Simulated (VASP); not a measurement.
# Cs8Li8SeBr14 (a cell with a defect) in VASP: single point with r2SCAN

Aim: the single point of Cs8Li8SeBr14 (a cell with a defect) with r2SCAN.

Program: VASP 6.6.1. These are calculated values, not measurements. Logs are shortened: lines on timing, memory, paths and dates and some standing lists are left out, and cuts for length are marked.

### Step 1. The cell of the first run

The cell holds a defect, 31 atoms: a = 12.183 Å, b = 12.183 Å, c = 12.183 Å, α = 130.43°, β = 130.43°, γ = 72.72°.

### Step 2. Single point, r2SCAN

Contents of POSCAR:

```
Cs8Li8SeBr14
1.0
   -5.1074353800      5.1074353800      9.8110819400
    5.1074353800     -5.1074353800      9.8110819400
    5.1074353800      5.1074353800     -9.8110819400
Cs Li Br Se
8 8 14 1
Direct
    0.3983357600      0.1332767100      0.2504644300
    0.4122292000      0.6461886900      0.7587054800
    0.8925092900      0.1339335400      0.7252834200
    0.8878858000      0.6475650700      0.2472390000
    0.3558858500      0.1093401000      0.7560965500
    0.3524552800      0.6197084200      0.2468327600
    0.8466512800      0.1051696200      0.2559327700
    0.8584949100      0.6052973200      0.7609766700
    0.0277826700      0.2632300600      0.2496434700
    0.0492461000      0.7832061900      0.7485245000
    0.5234714500      0.2920923300      0.7228977000
    0.5392299700      0.7850939000      0.2391442900
    0.2067994200      0.4409864400      0.7284640800
    0.2058652200      1.0058894600      0.3006841800
    0.6967760300      0.4789322600      0.2766372100
    0.7128575200      0.9585831200      0.7532660700
    0.0854784300      0.3338168400      0.7587984700
    0.0808303900      0.8359059300      0.2617598300
    0.5646962000      0.3404652300      0.2576896900
    0.5788587600      0.8318300200      0.7459510300
    0.1710290600      0.9120720100      0.7454620900
    0.6847622200      0.4169634900      0.7555173200
    0.6691006600      0.9141638100      0.2449326700
    0.0093594900     -0.0250163800     -0.0027829900
   -0.0334617700      0.4945648200      0.4770030400
    0.4849635700     -0.0071659100      0.4832207300
    0.5233119400      0.4888582100      0.0160272900
    0.2614010700      0.7246921700     -0.0263145800
    0.7786681200      0.2392454000     -0.0152158300
    0.7488772500      0.7690714100      0.5081703700
    0.2565357600      0.2798999000      0.5052068300
```

Contents of INCAR.step1:

```
SYSTEM = Cs8Li8SeBr14
PREC = Accurate
ENCUT = 520
ISMEAR = 0
SIGMA = 0.01
LREAL = Auto
LASPH = .True.
NELM = 60
NBANDS = 121
GGA = PE
ALGO = Normal
EDIFF = 1E-4
LWAVE = .True.
LCHARG = .False.
```

Contents of INCAR.step2:

```
SYSTEM = Cs8Li8SeBr14
PREC = Accurate
ENCUT = 520
EDIFF = 1E-6
ISMEAR = 0
SIGMA = 0.01
LREAL = Auto
LASPH = .True.
NELM = 60
ALGO = Normal
ISIF = 2
LWAVE = .False.
LCHARG = .False.
METAGGA = R2SCAN
LMIXTAU = .True.
NBANDS = 121
ISTART = 1
```

Contents of KPOINTS:

```
Automatic mesh
0
Gamma
  1 1 1
  0 0 0
```

Potentials or basis: VASP PAW PBE potentials, release 64 (Cs_sv, Li_sv, Br, Se).

Started as:

```
> cat potpaw_PBE.64/Cs_sv/POTCAR potpaw_PBE.64/Li_sv/POTCAR potpaw_PBE.64/Br/POTCAR potpaw_PBE.64/Se/POTCAR > POTCAR
> cp INCAR.step1 INCAR
> mpirun -np 1 vasp_gam > vasp.out
> cp INCAR.step2 INCAR
> mpirun -np 1 vasp_gam > vasp.out
```

OUTCAR:

```text
SYSTEM = Cs8Li8SeBr14
   PREC = Accurate
   ENCUT = 520
   EDIFF = 1E-6
   ISMEAR = 0
   LREAL = Auto
   LASPH = .True.
   NELM = 60
   ISIF = 2
   METAGGA = R2SCAN
   ISTART = 1

 ion  position               nearest neighbor table
   1  0.398  0.133  0.250-
   2  0.412  0.646  0.759-
   3  0.893  0.134  0.725-
   4  0.888  0.648  0.247-
   5  0.356  0.109  0.756-
   6  0.352  0.620  0.247-
   7  0.847  0.105  0.256-
   8  0.858  0.605  0.761-
   9  0.028  0.263  0.250-  31 2.40  29 2.51
  10  0.049  0.783  0.749-  21 2.49  24 2.63  28 2.64  25 2.65
  11  0.523  0.292  0.723-  31 2.49  22 2.51
  12  0.539  0.785  0.239-  23 2.48  28 2.58  30 2.64
  13  0.207  0.441  0.728-  31 2.47  17 2.55  28 2.59
  14  0.206  0.006  0.301-  31 2.48  18 2.55  24 2.61  26 2.62
  15  0.697  0.479  0.277-  19 2.47  25 2.48  27 2.49  30 2.63
  16  0.713  0.959  0.753-  20 2.49  29 2.54  30 2.57
  17  0.085  0.334  0.759-  13 2.55
  18  0.081  0.836  0.262-  14 2.55
  19  0.565  0.340  0.258-  15 2.47
  20  0.579  0.832  0.746-  16 2.49
  21  0.171  0.912  0.745-  10 2.49
  22  0.685  0.417  0.756-  11 2.51
  23  0.669  0.914  0.245-  12 2.48
  24  0.009  0.975  0.997-  14 2.61  10 2.63
  25  0.967  0.495  0.477-  15 2.48  10 2.65
  26  0.485  0.993  0.483-  14 2.62
  27  0.523  0.489  0.016-  15 2.49
  28  0.261  0.725  0.974-  12 2.58  13 2.59  10 2.64
  29  0.779  0.239  0.985-   9 2.51  16 2.54
  30  0.749  0.769  0.508-  16 2.57  15 2.63  12 2.64
  31  0.257  0.280  0.505-   9 2.40  13 2.47  14 2.48  11 2.49

  LATTYP: Found a body centered tetragonal cell.
 ALAT       =    10.2148707600
 C/A-ratio  =     1.9209409831

  Lattice vectors:

 A1 = (  -5.1074353800,   5.1074353800,   9.8110819400)
 A2 = (   5.1074353800,  -5.1074353800,   9.8110819400)
 A3 = (   5.1074353800,   5.1074353800,  -9.8110819400)

Analysis of symmetry for initial positions (statically):
=====================================================================
 Subroutine PRICEL returns:
 Original cell was already a primitive cell.

 Routine SETGRP: Setting up the symmetry group for a
 body centered tetragonal supercell.

 Subroutine GETGRP returns: Found  1 space group operations
 (whereof  1 operations were pure point group operations)
 out of a pool of 16 trial point group operations.

The static configuration has the point symmetry C_1 .

[... 148 lines left out ...]
   EDIFFG = 0.1E-04   stopping-criterion for IOM
   NSW    =      0    number of steps for IOM
   IBRION =     -1    ionic relax: 0-MD 1-quasi-New 2-CG
   NFREE  =      0    steps in history (QN), initial steepest desc. (CG)
   ISIF   =      2    stress and relaxation
   ISYM   =      2    0-nonsym 1-usesym 2-fastsym
   POTIM  = 0.5000    time-step for ionic-motion
   TEBEG  =    0.0;   TEEND  =   0.0 temperature during run
   PSTRESS=    0.0 pullay stress
   NELECT =     200.0000    total number of electrons
   NUPDOWN=      -1.0000    fix difference up-down
   EMIN   =  10.00;   EMAX   =-10.00  energy-range for DOS
   EFERMI =   0.00;   METHOD = LEGACY
   ISMEAR =     0;   SIGMA  =   0.01  broadening in eV -4-tet -1-fermi 0-gaus
   EFERMI_NEDOS =   21; number of points for ismear=-14 and -15
   IALGO  =     38    algorithm
   IMIX   =      4    mixing-type and parameters
     AMIX     =   0.40;   BMIX     =  1.00
     AMIX_MAG =   1.60;   BMIX_MAG =  1.00
  volume/ion in A,a.u.               =      33.02       222.85
  Fermi-wavevector in a.u.,A,eV,Ry     =   0.949928  1.795103 12.277392  0.902363
  Thomas-Fermi vector in A             =   2.078257
   LORBIT       =      0    0 simple, 1 ext, 2 COOP (PROOUT), +10 PAW based schemes
   METAGGA = R2SCAN    functional components
   LHFCALC =     F    Hartree Fock is set to
   AEXX    =    0.0000 exact exchange contribution
   IVDW    =     0    specifies the selected vdW correction
   LEPSILON=     F    determine dielectric tensor
   LRPA    =     F    only Hartree local field effects (RPA)
 non-spin polarized calculation
 Gauss-broadening in eV      SIGMA  =   0.01
  energy-cutoff  :      520.00
  volume of cell :     1023.72
 maximum number of plane-waves:     13787
 NGX is ok and might be reduce to    90
   NGX = 45   NGY = 45   NGZ = 45

 number of electron     199.9999996 magnetization

 Free energy of the ion-electron system (eV)
  ---------------------------------------------------
  ext. energy  EPLUGINS =         0.00000000
  ---------------------------------------------------
  free energy    TOTEN  =      -475.51978956 eV

  energy without entropy =     -475.51978956  energy(sigma->0) =     -475.51978956

 E-fermi :   0.5152     XC(G=0):  -7.9998

 val. band max:        0.4094019424   @ k =   0.0000   0.0000   0.0000
 cond. band min:       3.6608970367   @ k =   0.0000   0.0000   0.0000
 fundamental gap:      3.2514950943
 Fermi energy:         0.5151789044

 k-point     1 :       0.0000    0.0000    0.0000
  band No.  band energies     occupation
      1     -46.5997      2.00000
      2     -46.5281      2.00000
      3     -46.4505      2.00000
      4     -46.3951      2.00000
      5     -46.3575      2.00000
      6     -46.0912      2.00000
[... 104 lines left out ...]
    111       5.8795      0.00000
    112       6.0385      0.00000
 [bands above 112 left out]

------------------------ aborting loop because EDIFF is reached ----------------------------------------

  FORCE on cell =-STRESS in cart. coord.  units (eV):
  Direction    XX          YY          ZZ          XY          YZ          ZX
  --------------------------------------------------------------------------------------
  -------------------------------------------------------------------------------------
  Total        7.8435241      8.2180054      4.9627239     -0.4744327     -0.0711706     -0.2600251
  in kB       12.2754992     12.8615808      7.7669059     -0.7425104     -0.1113855     -0.4069520
  external PRESSURE =      10.9679953 kB  Pullay stress =       0.0000000 kB

 VOLUME and BASIS-vectors are now :
 -----------------------------------------------------------------------------
  energy-cutoff  :      520.00
  volume of cell :     1023.72
      direct lattice vectors                 reciprocal lattice vectors
    -5.107435380  5.107435380  9.811081940     0.000000000  0.097896491  0.050962779
     5.107435380 -5.107435380  9.811081940     0.097896491  0.000000000  0.050962779
     5.107435380  5.107435380 -9.811081940     0.097896491  0.097896491  0.000000000

 POSITION                                       TOTAL-FORCE (eV/Angst)
 -----------------------------------------------------------------------------------
     -0.07454      2.63300      2.75837         0.018816     -0.052279      0.044586
      5.06997      2.68011      2.94050        -0.028799     -0.055596      0.051121
     -0.17004      7.57871      2.95470         0.040082      0.062982      0.016936
      0.03533      2.49018     12.63875        -0.048001      0.065509      0.028547
      2.60250      5.12093     -2.85376        -0.003004      0.023254      0.007456
      2.62566     -0.10430      7.11628        -0.008924      0.007004     -0.082110
[... 23 lines left out ...]
      2.69859      2.49231      9.90702        -0.022105      0.014673     -0.033683
      2.69964      2.46098      0.30639        -0.030757     -0.011891     -0.045546
 -----------------------------------------------------------------------------------
    total drift:                               -0.016519      0.030806     -0.079810

  FREE ENERGIE OF THE ION-ELECTRON SYSTEM (eV)
  ---------------------------------------------------
  free  energy   TOTEN  =      -475.5197895601 eV

  energy  without entropy=     -475.5197895601  energy(sigma->0) =     -475.51978956
```

OUTCAR.step1:

```text
SYSTEM = Cs8Li8SeBr14
   PREC = Accurate
   ENCUT = 520
   ISMEAR = 0
   LREAL = Auto
   LASPH = .True.
   NELM = 60
[... 404 lines left out ...]
      2.62566     -0.10430      7.11628        -0.004393      0.004731     -0.111610
[... 23 lines left out ...]
      2.69859      2.49231      9.90702        -0.002605      0.008742     -0.023390
      2.69964      2.46098      0.30639        -0.008693     -0.023985     -0.010834
 -----------------------------------------------------------------------------------
    total drift:                               -0.013211     -0.008711     -0.003397

  FREE ENERGIE OF THE ION-ELECTRON SYSTEM (eV)
  ---------------------------------------------------
  free  energy   TOTEN  =       -98.1398030263 eV

  energy  without entropy=      -98.1398030263  energy(sigma->0) =      -98.13980303
```

It took 39 min on 1 thread of Intel Xeon Platinum 8488C (Sapphire Rapids), shared host; peak memory 1.9 GiB.

Results:

| Quantity | Value |
| --- | --- |
| Free energy | -475.5198 eV |
| Largest force | 0.086 eV/Å |
| Band gap on the k mesh | 3.25 eV |

Forces on the atoms (eV/Å):
```
Cs   0.019 -0.052  0.045
Cs  -0.029 -0.056  0.051
Cs   0.040  0.063  0.017
Cs  -0.048  0.066  0.029
Cs  -0.003  0.023  0.007
Cs  -0.009  0.007 -0.082
Cs  -0.001 -0.026  0.025
Cs  -0.007 -0.005  0.013
Li   0.003 -0.013  0.000
Li   0.016  0.024 -0.037
Li   0.027  0.005 -0.013
Li  -0.005  0.015 -0.043
Li  -0.010 -0.004 -0.002
Li  -0.004  0.005  0.031
Li  -0.010  0.009  0.016
Li  -0.002 -0.005 -0.005
Br  -0.007 -0.008  0.008
Br   0.008 -0.019 -0.002
Br  -0.013  0.012 -0.009
Br  -0.002  0.004 -0.001
Br   0.001  0.010  0.020
Br  -0.005 -0.017  0.005
Br  -0.002 -0.013  0.007
Br   0.019 -0.011  0.014
Br   0.009  0.009  0.013
Br   0.032  0.001  0.015
Br  -0.003 -0.018  0.001
Br   0.023 -0.010 -0.012
Br   0.018  0.001 -0.032
Br  -0.022  0.015 -0.034
Se  -0.031 -0.012 -0.046
```

Caveat: the k points lie up to 0.69 Å⁻¹ apart; the cutoff is under 1.25 times the usual one of these potentials, so pressure, stress and relaxed cells hold a basis-set (Pulay) error; the PAW data sets were made with another functional, which shifts forces and pressure a little; spin-orbit coupling is left out, which moves the levels of the heavy elements.
